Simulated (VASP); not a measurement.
**CoO: cell size against the level of theory**

Aim: relax CoO at several levels and hold each cell against experiment. The levels: PBE, LDA, r2SCAN and PBE + D3(BJ). The start is a cell from a database of measured crystal structures.

Method: PBE, spin-polarised from a ferromagnetic start (one magnetic atom a cell); plane waves and PAW (Co, O), in the first sound run; inputs show where later runs differ, in VASP 6.6.1.

Experimental background.

“Disentangling orbital and spin exchange interactions for Co2+ on a rocksalt lattice” (2018, arxiv:1807.05012) reports for CoO, rocksalt, by powder X-ray diffraction (polycrystalline end member, 300 K): lattice constant a (cubic cell parameter) 4.2594 ± 0.0004 Å [room-temperature value].

## 1. The structure

Before any relaxation, the start is as follows. The structure is cubic, space group Fm-3m (No. 225). Conventional cell: a = 4.263 Å, b = 4.263 Å, c = 4.263 Å, α = 90.00°, β = 90.00°, γ = 90.00°. Nearest to Co lie 6 O at 2.13 Å. O has 6 Co at 2.13 Å nearest. Farther neighbours and most contacts between anions are not listed.

Coordinates:

```xyz
2
Lattice="0.0000 2.1315 2.1315 2.1315 0.0000 2.1315 2.1315 2.1315 0.0000" Properties=species:S:1:pos:R:3 pbc="T T T"
Co    0.0000    0.0000    0.0000
O     2.1315    2.1315    2.1315
```

## 2. Relaxation with PBE

The start need not lie at this functional's minimum. ISIF = 3 frees volume, shape and positions, and EDIFFG sets the threshold on forces and stress at which the search stops. PBE, the usual starting point, adds the gradient of the density.

File INCAR:

```
SYSTEM = CoO
PREC = Accurate
ENCUT = 560
EDIFF = 1E-06
NELM = 100
ISMEAR = -1
SIGMA = 0.05
LREAL = .FALSE.
ALGO = Normal
GGA = PE
NBANDS = 16
ISPIN = 2
MAGMOM = 2 0
LASPH = .TRUE.
LMAXMIX = 4
LORBIT = 11
LWAVE = .FALSE.
LCHARG = .FALSE.
KPAR = 2
IBRION = 2
NSW = 60
ISIF = 3
EDIFFG = -0.01
```

File POSCAR:

```
CoO
1.0
    0.0000000000      2.1315000000      2.1315000000
    2.1315000000      0.0000000000      2.1315000000
    2.1315000000      2.1315000000      0.0000000000
Co O
1 1
Direct
    0.0000000000      0.0000000000      0.0000000000
    0.5000000000      0.5000000000      0.5000000000
```

File KPOINTS:

```
Automatic mesh
0
Gamma
11 11 11
0 0 0
```

The projector-augmented-wave data sets are Co and O (PBE family, release 64).

Command:

```sh
$ mpirun -np 2 vasp_std
```

Log:

```text
[banner, memory and clock lines left out]
running    2 mpi-ranks, on    1 nodes
 distrk:  each k-point on    1 cores,    2 groups
 distr:  one band on    1 cores,    1 groups

 POSCAR found type information on POSCAR CoO
 POSCAR found :  2 types and       2 ions
 LDA part: xc-table for (Slater+PW92), standard interpolation
 POSCAR, INCAR and KPOINTS ok, starting setup
 FFT: planning ... GRIDC
 FFT: planning ... GRID_SOFT
 FFT: planning ... GRID
 WAVECAR not read
 entering main loop
       N       E                     dE             d eps       ncg     rms          rms(c)
DAV:   1     0.752411825055E+02    0.75241E+02   -0.71161E+03  3680   0.114E+03
DAV:   2    -0.113375038628E+02   -0.86579E+02   -0.75046E+02  4088   0.239E+02
DAV:   3    -0.154146701447E+02   -0.40772E+01   -0.40219E+01  4232   0.559E+01
DAV:   4    -0.154600242025E+02   -0.45354E-01   -0.45342E-01  4680   0.561E+00
DAV:   5    -0.154612623442E+02   -0.12381E-02   -0.12381E-02  4440   0.918E-01    0.166E+01
DAV:   6    -0.143665953848E+02    0.10947E+01   -0.18816E+01  4464   0.682E+01    0.201E+01
DAV:   7    -0.131763065908E+02    0.11903E+01   -0.77155E+00  4368   0.538E+01    0.809E+00
DAV:   8    -0.130818950889E+02    0.94412E-01   -0.45555E-01  5048   0.110E+01    0.424E+00
DAV:   9    -0.130867738014E+02   -0.48787E-02   -0.31417E-01  5128   0.101E+01    0.306E+00
DAV:  10    -0.130654390890E+02    0.21335E-01   -0.10551E-01  5240   0.659E+00    0.668E-01
DAV:  11    -0.130631606952E+02    0.22784E-02   -0.26818E-02  5008   0.249E+00    0.323E-01
DAV:  12    -0.130630317738E+02    0.12892E-03   -0.25738E-03  5288   0.768E-01    0.465E-02
DAV:  13    -0.130630502212E+02   -0.18447E-04   -0.14364E-04  4328   0.112E-01    0.516E-02
DAV:  14    -0.130630428036E+02    0.74176E-05   -0.72366E-06  4368   0.286E-02    0.145E-02
DAV:  15    -0.130630444047E+02   -0.16011E-05   -0.18795E-06  4088   0.208E-02    0.107E-02
DAV:  16    -0.130630444011E+02    0.35227E-08   -0.27906E-06  2872   0.283E-02
   1 F= -.13063044E+02 E0= -.13045688E+02  d E =-.130630E+02  mag=     2.8995
 curvature:   0.00 expect dE= 0.000E+00 dE for cont linesearch  0.000E+00
 trial: gam= 0.00000 g(F)=  0.730E-60 g(S)=  0.623E-02 ort = 0.000E+00 (trialstep = 0.100E+01)
 search vector abs. value=  0.623E-02
 bond charge predicted
       N       E                     dE             d eps       ncg     rms          rms(c)
DAV:   1    -0.131130320082E+02   -0.49988E-01   -0.67642E-01  3976   0.123E+01    0.168E+00
DAV:   2    -0.130686119524E+02    0.44420E-01   -0.77609E-02  4448   0.485E+00    0.889E-01
DAV:   3    -0.130662780884E+02    0.23339E-02   -0.86951E-03  4616   0.140E+00    0.710E-01
DAV:   4    -0.130654679332E+02    0.81016E-03   -0.16750E-03  5424   0.861E-01    0.210E-01
DAV:   5    -0.130649938653E+02    0.47407E-03   -0.52573E-04  4544   0.230E-01    0.710E-02
DAV:   6    -0.130649914782E+02    0.23871E-05   -0.40707E-05  4336   0.837E-02    0.263E-02
DAV:   7    -0.130649883250E+02    0.31532E-05   -0.27340E-06  4424   0.269E-02    0.178E-02
DAV:   8    -0.130649889406E+02   -0.61565E-06   -0.30465E-06  2704   0.237E-02
   2 F= -.13064989E+02 E0= -.13047843E+02  d E =-.194454E-02  mag=     2.8504
 trial-energy change:   -0.001945  1 .order   -0.001640   -0.006233    0.002953
 step:   0.7188(harm=  0.6785)  dis= 0.00000  next Energy=   -13.065397 (dE=-0.235E-02)
 bond charge predicted
       N       E                     dE             d eps       ncg     rms          rms(c)
DAV:   1    -0.130691549364E+02   -0.41666E-02   -0.53749E-02  3976   0.348E+00    0.471E-01
DAV:   2    -0.130656493720E+02    0.35056E-02   -0.62837E-03  4472   0.140E+00    0.253E-01
DAV:   3    -0.130654651784E+02    0.18419E-03   -0.75977E-04  4584   0.432E-01    0.204E-01
DAV:   4    -0.130653960211E+02    0.69157E-04   -0.15581E-04  5408   0.263E-01    0.598E-02
DAV:   5    -0.130653578760E+02    0.38145E-04   -0.44704E-05  4536   0.668E-02    0.201E-02
DAV:   6    -0.130653574127E+02    0.46338E-06   -0.33468E-06  4184   0.232E-02
   3 F= -.13065357E+02 E0= -.13048156E+02  d E =-.231301E-02  mag=     2.8646
 curvature:  -0.33 expect dE=-0.701E-06 dE for cont linesearch -0.701E-06
 trial: gam= 0.00000 g(F)=  0.211E-65 g(S)=  0.210E-05 ort =-0.114E-03 (trialstep = 0.944E+00)
 search vector abs. value=  0.210E-05
 reached required accuracy - stopping structural energy minimisation
```

The job ended after 33 s (2 MPI ranks of Intel Xeon Platinum 8259CL at 2.50GHz (Skylake/Cascade Lake), shared host; peak memory 0.33 GiB).

The logs omit lines about the potential files and the build; timing stands in the text.

From OUTCAR (step 2):

```text
ion  position               nearest neighbor table
   1  0.000  0.000  0.000-   2 2.13   2 2.13   2 2.13   2 2.13   2 2.13   2 2.13
   2  0.500  0.500  0.500-   1 2.13   1 2.13   1 2.13   1 2.13   1 2.13   1 2.13

  LATTYP: Found a face centered cubic cell.
 ALAT       =     4.2630000000

 Subroutine GETGRP returns: Found 48 space group operations
 (whereof 48 operations were pure point group operations)

The static configuration has the point symmetry O_h .

 Found     56 irreducible k-points:

   k-points           NKPTS =     56   k-points in BZ     NKDIM =     56   number of bands    NBANDS=     16

   dimension x,y,z NGX =    24 NGY =   24 NGZ =   24
   dimension x,y,z NGXF=    48 NGYF=   48 NGZF=   48

   ENCUT  =  560.0 eV  41.16 Ry    6.42 a.u.   5.82  5.82  5.82*2*pi/ulx,y,z

   NELECT =      15.0000    total number of electrons

 k-points in reciprocal lattice and weights: Automatic mesh
   0.00000000  0.00000000  0.00000000       0.001
   0.09090909  0.00000000  0.00000000       0.006
   0.18181818  0.00000000  0.00000000       0.006
   0.27272727  0.00000000  0.00000000       0.006
   0.36363636  0.00000000  0.00000000       0.006
   0.45454545  0.00000000  0.00000000       0.006
   0.09090909  0.09090909  0.00000000       0.005
   0.18181818  0.09090909  0.00000000       0.018
   0.27272727  0.09090909  0.00000000       0.018
[...]
-0.36363636  0.45454545  0.18181818       0.018
  -0.27272727  0.45454545  0.18181818       0.018

 average (electrostatic) potential at core
       1 -80.9527       2 -67.9491

 E-fermi :   8.0867

 spin component 1
 k-point     1 :       0.0000    0.0000    0.0000
  band No.  band energies     occupation
    ...
      5       4.9188      1.00000
      6       4.9188      1.00000
      7       5.0270      1.00000
      8       5.0270      1.00000
      9       5.0270      1.00000
     10       9.1625      0.00000
     11      24.9928      0.00000
     12      26.3357      0.00000
     13      26.3357      0.00000
     14      26.3357      0.00000
    ...

 k-point     2 :       0.0909    0.0000    0.0000
  band No.  band energies     occupation
    ...
      5       5.0612      1.00000
      6       5.0612      1.00000
      7       5.3651      1.00000
      8       5.7677      1.00000
      9       5.7677      1.00000
     10       9.7408      0.00000
     11      23.3734      0.00000
     12      26.0433      0.00000
     13      26.0433      0.00000
     14      27.0866      0.00000
    ...

 k-point     3 :       0.1818    0.0000    0.0000
  band No.  band energies     occupation
    ...
      5       5.2165      1.00000
      6       5.2165      1.00000
      7       5.5846      1.00000
      8       6.6077      1.00000
      9       6.6077      1.00000
     10      10.9389      0.00000
     11      21.1845      0.00000
     12      24.9390      0.00000
     13      24.9390      0.00000
     14      27.5122      0.00000
    ...

 k-point     4 :       0.2727    0.0000    0.0000
  band No.  band energies     occupation
    ...
      5       5.4263      1.00000
      6       5.4263      1.00000
      7       5.8305      1.00000
      8       7.3424      1.00000
      9       7.3424      1.00000
     10      12.1252      0.00000
     11      19.3138      0.00000
     12      23.5116      0.00000
     13      23.5116      0.00000
     14      27.8442      0.00000
    ...

 k-point     5 :       0.3636    0.0000    0.0000
  band No.  band energies     occupation
    ...
      5       5.6264      1.00000
      6       5.6264      1.00000
      7       6.0999      1.00000
      8       7.8971      0.97796
      9       7.8971      0.97795
     10      12.9126      0.00000
     11      18.0874      0.00000
     12      22.3489      0.00000
     13      22.3489      0.00000
     14      28.2653      0.00000
    ...

 k-point     6 :       0.4545    0.0000    0.0000
  band No.  band energies     occupation
    ...
      3       2.0559      1.00000
      4       2.0559      1.00000
      5       5.7488      1.00000
      6       5.7488      1.00000
      7       6.2928      1.00000
      8       8.1996      0.09468
      9       8.1996      0.09465
     10      13.1767      0.00000
     11      17.6036      0.00000
     12      21.7083      0.00000
    ...

  Total        0.0053858      0.0053858      0.0053858     -0.0000000      0.0000000     -0.0000000
  in kB        0.4523968      0.4523968      0.4523968     -0.0000000      0.0000000     -0.0000000
  external PRESSURE =       0.4523968 kB  Pullay stress =       0.0000000 kB

  energy-cutoff  :      560.00
  volume of cell :       19.07
      direct lattice vectors                 reciprocal lattice vectors
     0.000000000  2.120654750  2.120654750    -0.235776238  0.235776238  0.235776238
     2.120654750  0.000000000  2.120654750     0.235776238 -0.235776238  0.235776238
     2.120654750  2.120654750 -0.000000000     0.235776238  0.235776238 -0.235776238

 POSITION                                       TOTAL-FORCE (eV/Angst)
 -----------------------------------------------------------------------------------
      0.00000      0.00000      0.00000         0.000000      0.000000     -0.000000
      2.12065      2.12065      2.12065         0.000000      0.000000      0.000000
 -----------------------------------------------------------------------------------
    total drift:                                0.000000     -0.000000     -0.000000

  FREE ENERGIE OF THE ION-ELECTRON SYSTEM (eV)
  ---------------------------------------------------
  free  energy   TOTEN  =       -13.0653574127 eV

  energy  without entropy=      -13.0309550354  energy(sigma->0) =      -13.04815622

 reached required accuracy - stopping structural energy minimisation

 total charge
# of ion       s       p       d       tot
------------------------------------------
    1        0.297   0.364   7.155   7.816
    2        1.554   3.429   0.000   4.983
--------------------------------------------------
tot          1.851   3.794   7.155  12.800

 magnetization (x)
# of ion       s       p       d       tot
------------------------------------------
    1        0.021   0.018   2.490   2.528
    2        0.029   0.258   0.000   0.287
--------------------------------------------------
tot          0.049   0.276   2.490   2.815

[... 6 further parts left out ...]
```

The cell holds one magnetic atom, so no antiferromagnetic order fits into it. Experiment finds antiferromagnetic order in this phase (below 291 K, arxiv:2004.06613), so this ferromagnetic run describes another state. Oxides and halides of Co are often magnetic insulators, and a metal at this level, without U or exact exchange, may be an artefact. The run keeps the 48 symmetry operations of its start, so it cannot find a distortion of lower symmetry.

Relaxation path:

| step | energy less that of the first step (eV) | largest force (eV/Å) | pressure (GPa) | volume (Å³) |
| --- | --- | --- | --- | --- |
| 1 | 0.0000 | 0.0000 | -2.43 | 19.37 |
| 2 | -0.0019 | 0.0000 | 1.18 | 18.96 |
| 3 | -0.0023 | 0.0000 | 0.05 | 19.07 |

| conventional cell, symmetrised | before | after | change |
| --- | --- | --- | --- |
| a (Å) | 4.263 | 4.241 | -0.5 % |
| b (Å) | 4.263 | 4.241 | -0.5 % |
| c (Å) | 4.263 | 4.241 | -0.5 % |
| volume (Å³/atom) | 9.68 | 9.54 | -1.5 % |

Final coordinates:

```xyz
2
Lattice="0.0000 2.1207 2.1207 2.1207 0.0000 2.1207 2.1207 2.1207 0.0000" Properties=species:S:1:pos:R:3 pbc="T T T"
Co    0.0000    0.0000    0.0000
O     2.1207    2.1207    2.1207
```

This step gave:

- electrons: 15
- bands: 16
- irreducible k-points: 56
- symmetry operations: 48
- free energy (TOTEN): -13.07 eV
- energy at zero smearing: -13.05 eV
- Fermi energy: 8.087 eV
- pressure: 0.04524 GPa
- moment of the cell, from the last line of the log: 2.865 μB
- metallic: yes
- SCF cycles over all ionic steps: 30

Spin moment in the PAW sphere by atom:

| atom | spin moment in the PAW sphere (μB) |
| --- | --- |
| Co1 | 2.53 |
| O2 | 0.29 |

It ends with forces that vanish by symmetry and a pressure of 0.05 GPa. The volume lies -1.5 % from that of the database's start, which holds the thermal and zero-point expansion of its experiment. The conventional cell has a = 4.241 Å. Against its usual tendency, PBE gives a cell smaller than the listed one. The largest moment is 2.53 μB.

(Part 1 of 3 ends here.)

[Lines on the potential files, build, host, timing and source positions are cut from VASP's logs without a mark.]

[Logs are printed without paths, hosts, clocks, repeated set-up lines and the standing remarks that a program may print on its own settings, such as how far it seeks lower states.]

[Hosts, paths, dates, database ids (printed as entryN), source tags and the programs' standing remarks are cut or masked in the printed files.]

[A measured line is paired with the nearest computed mode of its activity, which favours agreement.]

[In band tables of VASP the shares of atoms and orbitals are scaled to a sum of 1 inside the atoms' spheres.]
